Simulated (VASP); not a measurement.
# Ga2Pt (Fm-3m) in VASP: further runs

The runs below take Ga2Pt through single point, relaxation of cell and atoms, with PBEsol.

All numbers are computed with VASP 6.6.1; they aren't measurements. Logs are shortened: lines on timing, memory, paths and dates and some standing lists are left out, and cuts for length are marked.

### 1 The crystal as given

The structure is cubic, space group Fm-3m (No. 225). Conventional cell: a = 5.852 Å, b = 5.852 Å, c = 5.852 Å, α = 90.00°, β = 90.00°, γ = 90.00°. Ga (site symmetry -43m) is surrounded by 4 Pt at 2.53 Å. Around Pt (site symmetry m-3m) lie 8 Ga at 2.53 Å.

### 2 Single point, PBEsol

Contents of INCAR:

```
SYSTEM = Ga2Pt
ALGO     = Normal         ! electronic algorithm
EDIFF    = 1E-7           ! SCF threshold, eV
ENCUT    = 520            ! plane-wave cutoff, eV
GGA      = PS             ! functional
ISIF     = 2              ! what is computed and relaxed
ISMEAR   = 0              ! smearing method
LASPH    = .True.         ! aspherical terms in the spheres
LCHARG   = .False.        ! write CHGCAR
LREAL    = .False.        ! projectors in reciprocal space
LWAVE    = .False.        ! write WAVECAR
NBANDS   = 25             ! bands
NELM     = 100            ! most SCF steps
PREC     = Accurate       ! precision mode
SIGMA    = 0.1            ! smearing width, eV
```

Contents of KPOINTS:

```
k-points
0
Gamma
  12 12 12
  0 0 0
```

Contents of POSCAR:

```
Ga2Pt
1.0
    0.0000000000      2.9261740815      2.9261740815
    2.9261740815      0.0000000000      2.9261740815
    2.9261740815      2.9261740815      0.0000000000
Ga Pt
2 1
Direct
    0.2500000000      0.2500000000      0.2500000000
    0.7500000000      0.7500000000      0.7500000000
    0.0000000000      0.0000000000      0.0000000000
```

Potentials or basis: VASP PAW PBE potentials, release 64 (Ga_d, Pt).

The run is started by

```bash
$ cat potpaw_PBE.64/Ga_d/POTCAR potpaw_PBE.64/Pt/POTCAR > POTCAR
$ mpirun -np 1 vasp_std > vasp.out
```

OUTCAR:

```text
SYSTEM = Ga2Pt
   EDIFF = 1E-7
   ENCUT = 520
   GGA = PS
   ISIF = 2
   ISMEAR = 0
   LASPH = .True.
   LREAL = .False.
   NELM = 100
   PREC = Accurate

 ion  position               nearest neighbor table
   1  0.250  0.250  0.250-   3 2.53   3 2.53   3 2.53   3 2.53
   2  0.750  0.750  0.750-   3 2.53   3 2.53   3 2.53   3 2.53
   3  0.000  0.000  0.000-   2 2.53   2 2.53   2 2.53   1 2.53   2 2.53   1 2.53   1 2.53   1 2.53

  LATTYP: Found a face centered cubic cell.
 ALAT       =     5.8523481630

  Lattice vectors:

 A1 = (   0.0000000000,   2.9261740815,   2.9261740815)
 A2 = (   2.9261740815,   0.0000000000,   2.9261740815)
 A3 = (   2.9261740815,   2.9261740815,   0.0000000000)

Analysis of symmetry for initial positions (statically):
=====================================================================
 Subroutine PRICEL returns:
 Original cell was already a primitive cell.

 Routine SETGRP: Setting up the symmetry group for a
 face centered cubic supercell.

 Subroutine GETGRP returns: Found 48 space group operations
 (whereof 48 operations were pure point group operations)
 out of a pool of 48 trial point group operations.

The static configuration has the point symmetry O_h .

Analysis of symmetry for dynamics (positions and initial velocities):
=====================================================================
 Subroutine PRICEL returns:
 Original cell was already a primitive cell.

 Routine SETGRP: Setting up the symmetry group for a
 face centered cubic supercell.

 Subroutine GETGRP returns: Found 48 space group operations
 (whereof 48 operations were pure point group operations)
 out of a pool of 48 trial point group operations.

The dynamic configuration has the point symmetry O_h .

 Subroutine INISYM returns: Found 48 space group operations
 (whereof 48 operations are pure point group operations),
 and found     1 'primitive' translations

----------------------------------------------------------------------------------------

                                     Primitive cell

  volume of cell :      50.1107

  direct lattice vectors                    reciprocal lattice vectors
     0.000000000  2.926174082  2.926174082    -0.170871584  0.170871584  0.170871584
     2.926174082  0.000000000  2.926174082     0.170871584 -0.170871584  0.170871584
     2.926174082  2.926174082  0.000000000     0.170871584  0.170871584 -0.170871584

  length of vectors
     4.138235072  4.138235072  4.138235072     0.295958265  0.295958265  0.295958265

  position of ions in fractional coordinates (direct lattice)
     0.250000000  0.250000000  0.250000000
     0.750000000  0.750000000  0.750000000
     0.000000000  0.000000000  0.000000000

  ion indices of the primitive-cell ions
   primitive index   ion index
                 1           1
                 2           2
                 3           3

----------------------------------------------------------------------------------------

 KPOINTS: k-points

Automatic generation of k-mesh.
 Grid dimensions read from file:
 generate k-points for:   12   12   12

 Generating k-lattice:

  Cartesian coordinates                     Fractional coordinates (reciprocal lattice)
    -0.014239299  0.014239299  0.014239299     0.083333333  0.000000000  0.000000000
     0.014239299 -0.014239299  0.014239299     0.000000000  0.083333333  0.000000000
     0.014239299  0.014239299 -0.014239299     0.000000000  0.000000000  0.083333333

  Length of vectors
     0.024663189  0.024663189  0.024663189

  Shift w.r.t. Gamma in fractional coordinates (k-lattice)
     0.000000000  0.000000000  0.000000000

 Subroutine IBZKPT returns following result:
 ===========================================

 Found     72 irreducible k-points:

 Following reciprocal coordinates:
            Coordinates               Weight
  0.000000  0.000000  0.000000      1.000000
  0.083333  0.000000  0.000000      8.000000
  0.166667  0.000000  0.000000      8.000000
  0.250000  0.000000  0.000000      8.000000
  0.333333  0.000000  0.000000      8.000000
  0.416667  0.000000  0.000000      8.000000
[... 16 lines left out ...]
  0.500000  0.166667  0.000000     24.000000
 -0.416667  0.166667  0.000000     24.000000
 [... further k-points ...]
   k-points           NKPTS =     72   k-points in BZ     NKDIM =     72   number of bands    NBANDS=     25
   number of dos      NEDOS =    301   number of ions     NIONS =      3
   total plane-waves  NPLWV =  32768
   dimension x,y,z NGX =    32 NGY =   32 NGZ =   32
   dimension x,y,z NGXF=    64 NGYF=   64 NGZF=   64
   ions per type =               2   1
   NGX,Y,Z   is equivalent  to a cutoff of  12.86, 12.86, 12.86 a.u.
   NGXF,Y,Z  is equivalent  to a cutoff of  25.71, 25.71, 25.71 a.u.
 SYSTEM =  Ga2Pt
   PREC   = accura    normal or accurate (medium, high low for compatibility)
   ISTART =      0    job   : 0-new  1-cont  2-samecut
   ICHARG =      2    charge: 1-file 2-atom 10-const
   ISPIN  =      1    spin polarized calculation?
   LNONCOLLINEAR =      F non collinear calculations
   LSORBIT =      F    spin-orbit coupling
   LASPH  =      T    aspherical Exc in radial PAW
   ENCUT  =  520.0 eV  38.22 Ry    6.18 a.u.   7.69  7.69  7.69*2*pi/ulx,y,z
   NELM   =    100;   NELMIN=  2; NELMDL= -5     # of ELM steps
   EDIFF  = 0.1E-06   stopping-criterion for ELM
   LREAL  =      F    real-space projection
   EDIFFG = 0.1E-05   stopping-criterion for IOM
   NSW    =      0    number of steps for IOM
   IBRION =     -1    ionic relax: 0-MD 1-quasi-New 2-CG
   NFREE  =      0    steps in history (QN), initial steepest desc. (CG)
   ISIF   =      2    stress and relaxation
   ISYM   =      2    0-nonsym 1-usesym 2-fastsym
   POTIM  = 0.5000    time-step for ionic-motion
   TEBEG  =    0.0;   TEEND  =   0.0 temperature during run
   PSTRESS=    0.0 pullay stress
   NELECT =      36.0000    total number of electrons
   NUPDOWN=      -1.0000    fix difference up-down
   EMIN   =  10.00;   EMAX   =-10.00  energy-range for DOS
   EFERMI =   0.00;   METHOD = LEGACY
   ISMEAR =     0;   SIGMA  =   0.10  broadening in eV -4-tet -1-fermi 0-gaus
   EFERMI_NEDOS =   21; number of points for ismear=-14 and -15
   IALGO  =     38    algorithm
   IMIX   =      4    mixing-type and parameters
     AMIX     =   0.40;   BMIX     =  1.00
     AMIX_MAG =   1.60;   BMIX_MAG =  1.00
  volume/ion in A,a.u.               =      16.70       112.72
  Fermi-wavevector in a.u.,A,eV,Ry     =   1.466219  2.770752 29.249779  2.149798
  Thomas-Fermi vector in A             =   2.581983
   LORBIT       =      0    0 simple, 1 ext, 2 COOP (PROOUT), +10 PAW based schemes
   GGA     = PS    functional components
   LHFCALC =     F    Hartree Fock is set to
   AEXX    =    0.0000 exact exchange contribution
   IVDW    =     0    specifies the selected vdW correction
   LEPSILON=     F    determine dielectric tensor
   LRPA    =     F    only Hartree local field effects (RPA)
 non-spin polarized calculation
 Gauss-broadening in eV      SIGMA  =   0.10
  energy-cutoff  :      520.00
  volume of cell :       50.11
 maximum number of plane-waves:      1369
   NGX = 15   NGY = 15   NGZ = 15

 number of electron      35.9999994 magnetization

 Free energy of the ion-electron system (eV)
  ---------------------------------------------------
  ext. energy  EPLUGINS =         0.00000000
  ---------------------------------------------------
  free energy    TOTEN  =       -15.37618475 eV

  energy without entropy =      -15.37127962  energy(sigma->0) =      -15.37373218

 E-fermi :   7.4973     XC(G=0): -11.9785

 val. band max:        7.4945201232   @ k =  -0.1667   0.1667   0.0000
 cond. band min:       7.5174261029   @ k =  -0.4167   0.2500   0.0000
 fundamental gap:      0.0229059797
 Fermi energy:         7.4973259454

 k-point     1 :       0.0000    0.0000    0.0000
  band No.  band energies     occupation
      1      -7.5657      2.00000
      2      -7.5657      2.00000
      3      -7.4497      2.00000
      4      -7.4497      2.00000
      5      -7.4497      2.00000
      6      -7.2618      2.00000
[... 17 lines left out ...]
     24      13.7156      0.00000
     25      13.7156      0.00000

 k-point     2 :       0.0833    0.0000    0.0000
  band No.  band energies     occupation
      1      -7.5578      2.00000
      2      -7.5578      2.00000
      3      -7.4524      2.00000
      4      -7.4466      2.00000
      5      -7.4466      2.00000
      6      -7.2648      2.00000
[... 17 lines left out ...]
     24      13.9684      0.00000
     25      13.9728      0.00000

 k-point     3 :       0.1667    0.0000    0.0000
  band No.  band energies     occupation
      1      -7.5348      2.00000
      2      -7.5348      2.00000
      3      -7.4565      2.00000
      4      -7.4375      2.00000
      5      -7.4375      2.00000
      6      -7.2735      2.00000
[... 17 lines left out ...]
     24      14.7029      0.00000
     25      14.8858      0.00000

 k-point     4 :       0.2500    0.0000    0.0000
  band No.  band energies     occupation
      1      -7.4985      2.00000
      2      -7.4985      2.00000
      3      -7.4551      2.00000
      4      -7.4231      2.00000
      5      -7.4231      2.00000
      6      -7.2876      2.00000
[... 17 lines left out ...]
     24      15.2712      0.00000
     25      15.9715      0.00000
[... 477 lines left out ...]
 k-point    22 :       0.4167    0.1667    0.0000
  band No.  band energies     occupation
      1      -7.4789      2.00000
      2      -7.4688      2.00000
      3      -7.3856      2.00000
      4      -7.3814      2.00000
      5      -7.3716      2.00000
      6      -7.3475      2.00000
[... 17 lines left out ...]
     24      14.3250      0.00000
     25      19.2906      0.00000

 k-point    23 :       0.5000    0.1667    0.0000
  band No.  band energies     occupation
      1      -7.4462      2.00000
      2      -7.4367      2.00000
      3      -7.3877      2.00000
      4      -7.3692      2.00000
      5      -7.3685      2.00000
      6      -7.3442      2.00000
[... 17 lines left out ...]
     24      15.5535      0.00000
     25      19.2235      0.00000

 k-point    24 :      -0.4167    0.1667    0.0000
  band No.  band energies     occupation
      1      -7.4337      2.00000
      2      -7.4164      2.00000
      3      -7.3947      2.00000
      4      -7.3906      2.00000
      5      -7.3712      2.00000
      6      -7.3308      2.00000
[... 17 lines left out ...]
     24      16.9297      0.00000
     25      17.7841      0.00000

 [... further k-points ...]

------------------------ aborting loop because EDIFF is reached ----------------------------------------

  FORCE on cell =-STRESS in cart. coord.  units (eV):
  Direction    XX          YY          ZZ          XY          YZ          ZX
  --------------------------------------------------------------------------------------
  -------------------------------------------------------------------------------------
  Total        1.5756020      1.5756020      1.5756020      0.0000000      0.0000000      0.0000000
  in kB       50.3763432     50.3763432     50.3763432      0.0000000      0.0000000      0.0000000
  external PRESSURE =      50.3763432 kB  Pullay stress =       0.0000000 kB

 VOLUME and BASIS-vectors are now :
 -----------------------------------------------------------------------------
  energy-cutoff  :      520.00
  volume of cell :       50.11
      direct lattice vectors                 reciprocal lattice vectors
     0.000000000  2.926174082  2.926174082    -0.170871584  0.170871584  0.170871584
     2.926174082  0.000000000  2.926174082     0.170871584 -0.170871584  0.170871584
     2.926174082  2.926174082  0.000000000     0.170871584  0.170871584 -0.170871584

 POSITION                                       TOTAL-FORCE (eV/Angst)
 -----------------------------------------------------------------------------------
      1.46309      1.46309      1.46309         0.000000      0.000000     -0.000000
      4.38926      4.38926      4.38926         0.000000     -0.000000      0.000000
      0.00000      0.00000      0.00000        -0.000000      0.000000     -0.000000
 -----------------------------------------------------------------------------------
    total drift:                               -0.000000     -0.000000      0.000000

  FREE ENERGIE OF THE ION-ELECTRON SYSTEM (eV)
  ---------------------------------------------------
  free  energy   TOTEN  =       -15.3761847512 eV

  energy  without entropy=      -15.3712796151  energy(sigma->0) =      -15.37373218
```

It took 40 s on 1 thread of AMD EPYC 9R45 (Zen 5), shared host; peak memory 0.2 GiB.

What came out:

- Free energy: -15.3762 eV
- Pressure: 5.0 GPa
- Band gap on the k mesh: none (metal or under the smearing width)

Caveat: the PAW data sets were made with another functional, which shifts forces and pressure a little. The run has no spin-orbit coupling, so splittings on Pt are missing.

### 3 Relaxation of cell and atoms, PBEsol, target pressure 5 GPa, at which the enthalpy is minimised

Contents of INCAR:

```
ALGO = Normal
EDIFF = 1E-6
EDIFFG = -0.008
ENCUT = 600
GGA = PS
IBRION = 2
ISIF = 3
ISMEAR = 0
LASPH = True
LCHARG = False
LREAL = False
LWAVE = False
NELM = 100
NSW = 70
PREC = Accurate
PSTRESS = 50.0
SIGMA = 0.1
```

Contents of KPOINTS:

```
k-points
0
Gamma
  12 12 12
```

Contents of POSCAR:

```
Ga2Pt
1.0
    0.0000000000      2.9249674302      2.9249674302
    2.9249674302      0.0000000000      2.9249674302
    2.9249674302      2.9249674302      0.0000000000
Ga Pt
2 1
Direct
    0.2500000000      0.2500000000      0.2500000000
    0.7500000000      0.7500000000      0.7500000000
    0.0000000000      0.0000000000      0.0000000000
```

Potentials or basis: VASP PAW PBE potentials, release 64 (Ga_d, Pt).

The run is started by

```bash
$ cat potpaw_PBE.64/Ga_d/POTCAR potpaw_PBE.64/Pt/POTCAR > POTCAR
$ mpirun -np 1 vasp_std > vasp.out
```

Run time: 88 s. Hardware: 1 thread of Intel Xeon 6975P-C (Granite Rapids), shared host; peak memory 0.26 GiB.

It converged, with:

| Quantity | Value |
| --- | --- |
| Free energy | -15.3764 eV |
| Relaxed volume | 16.71 Å³/atom |
| Relaxed cell | a = 4.139 Å, b = 4.139 Å, c = 4.139 Å, α = 60.00°, β = 60.00°, γ = 60.00° |
| Space group after relaxing (to 0.05 Å) | Fm-3m (No. 225) |
| Energy change on relaxing (the enthalpy is what falls) | -0.9 meV/atom |
| Ionic steps | 3 |
| Pressure after relaxing | 5.0 GPa |
| Band gap on the k mesh | none (metal or under the smearing width) |

The path:
| step | energy change (eV) | largest force (eV/Å) | pressure (GPa) | volume (Å³) |
| --- | --- | --- | --- | --- |
| 1 | 0.0000 | 0.0000 | 5.21 | 50.05 |
| 2 | -0.0049 | 0.0000 | 4.67 | 50.20 |
| 3 | -0.0026 | 0.0000 | 5.01 | 50.13 |

Final structure:
```
Ga Pt
1.0
     0.00000    2.92656    2.92656
     2.92656    0.00000    2.92656
     2.92656    2.92656    0.00000
Ga Pt
2 1
Direct
  0.25000 0.25000 0.25000
  0.75000 0.75000 0.75000
  0.00000 0.00000 0.00000
```

Levels at points of the mesh, in eV from the Fermi level:
```tsv
k point	band 14	band 15	band 16	band 17	band 18	band 19	band 20	band 21	band 22
(0.00, 0.00, 0.00)	-5.25	-3.45	-3.45	0.27	5.29	5.29	5.29	5.35	5.35
(0.50, 0.00, 0.00)	-4.76	-3.53	-3.34	-3.34	1.24	1.24	3.00	4.33	5.52
(0.50, 0.50, 0.00)	-3.67	-3.67	-3.25	-2.96	-1.98	-1.98	2.08	4.22	10.72
```

Caveat: the cell is relaxed towards a set pressure, so the enthalpy falls and the energy may rise; the PAW data sets were made with another functional, which shifts forces and pressure a little.
